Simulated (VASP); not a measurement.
A run of VASP 6.6.1:

Contents of INCAR:

```
PREC = Accurate ; ENCUT = 520
EDIFF = 1E-7 ; ISMEAR = 0
SIGMA = 0.1 ; LREAL = False
LASPH = True ; NELM = 60
ALGO = Fast ; ISIF = 2
LWAVE = False ; LCHARG = False
GGA = PE ; NBANDS = 34
```

File KPOINTS:

```
regular mesh
0
Gamma
  14 14 14
```

Contents of POSCAR:

```
Zn3Rh
1.0
   -1.8564010609      1.8564010609      3.7021929092
    1.8564010609     -1.8564010609      3.7021929092
    1.8506434140      1.8506434140     -3.7021929092
Zn Rh
3 1
Direct
    0.7519595026      0.2519595026      0.5000000000
    0.2519595026      0.7519595026      0.5000000000
    0.5025305180      0.5025305180      0.0000000000
   -0.0064495232     -0.0064495232      0.0000000000
```

Potentials or basis: VASP PAW PBE potentials, release 64 (Zn, Rh_pv).

The run is started by

```bash
$ cat potpaw_PBE.64/Zn/POTCAR potpaw_PBE.64/Rh_pv/POTCAR > POTCAR
$ mpirun -np 1 vasp_std > vasp.out
```

Hardware: 1 thread of AMD EPYC 9R45 (Zen 5), on a shared host.

Task: How long does it take, and how much memory?

Result: It took 14 min on 1 thread of AMD EPYC 9R45 (Zen 5), on a shared host, peak memory 0.66 GiB. Counts: scf iterations 16, k points 428.
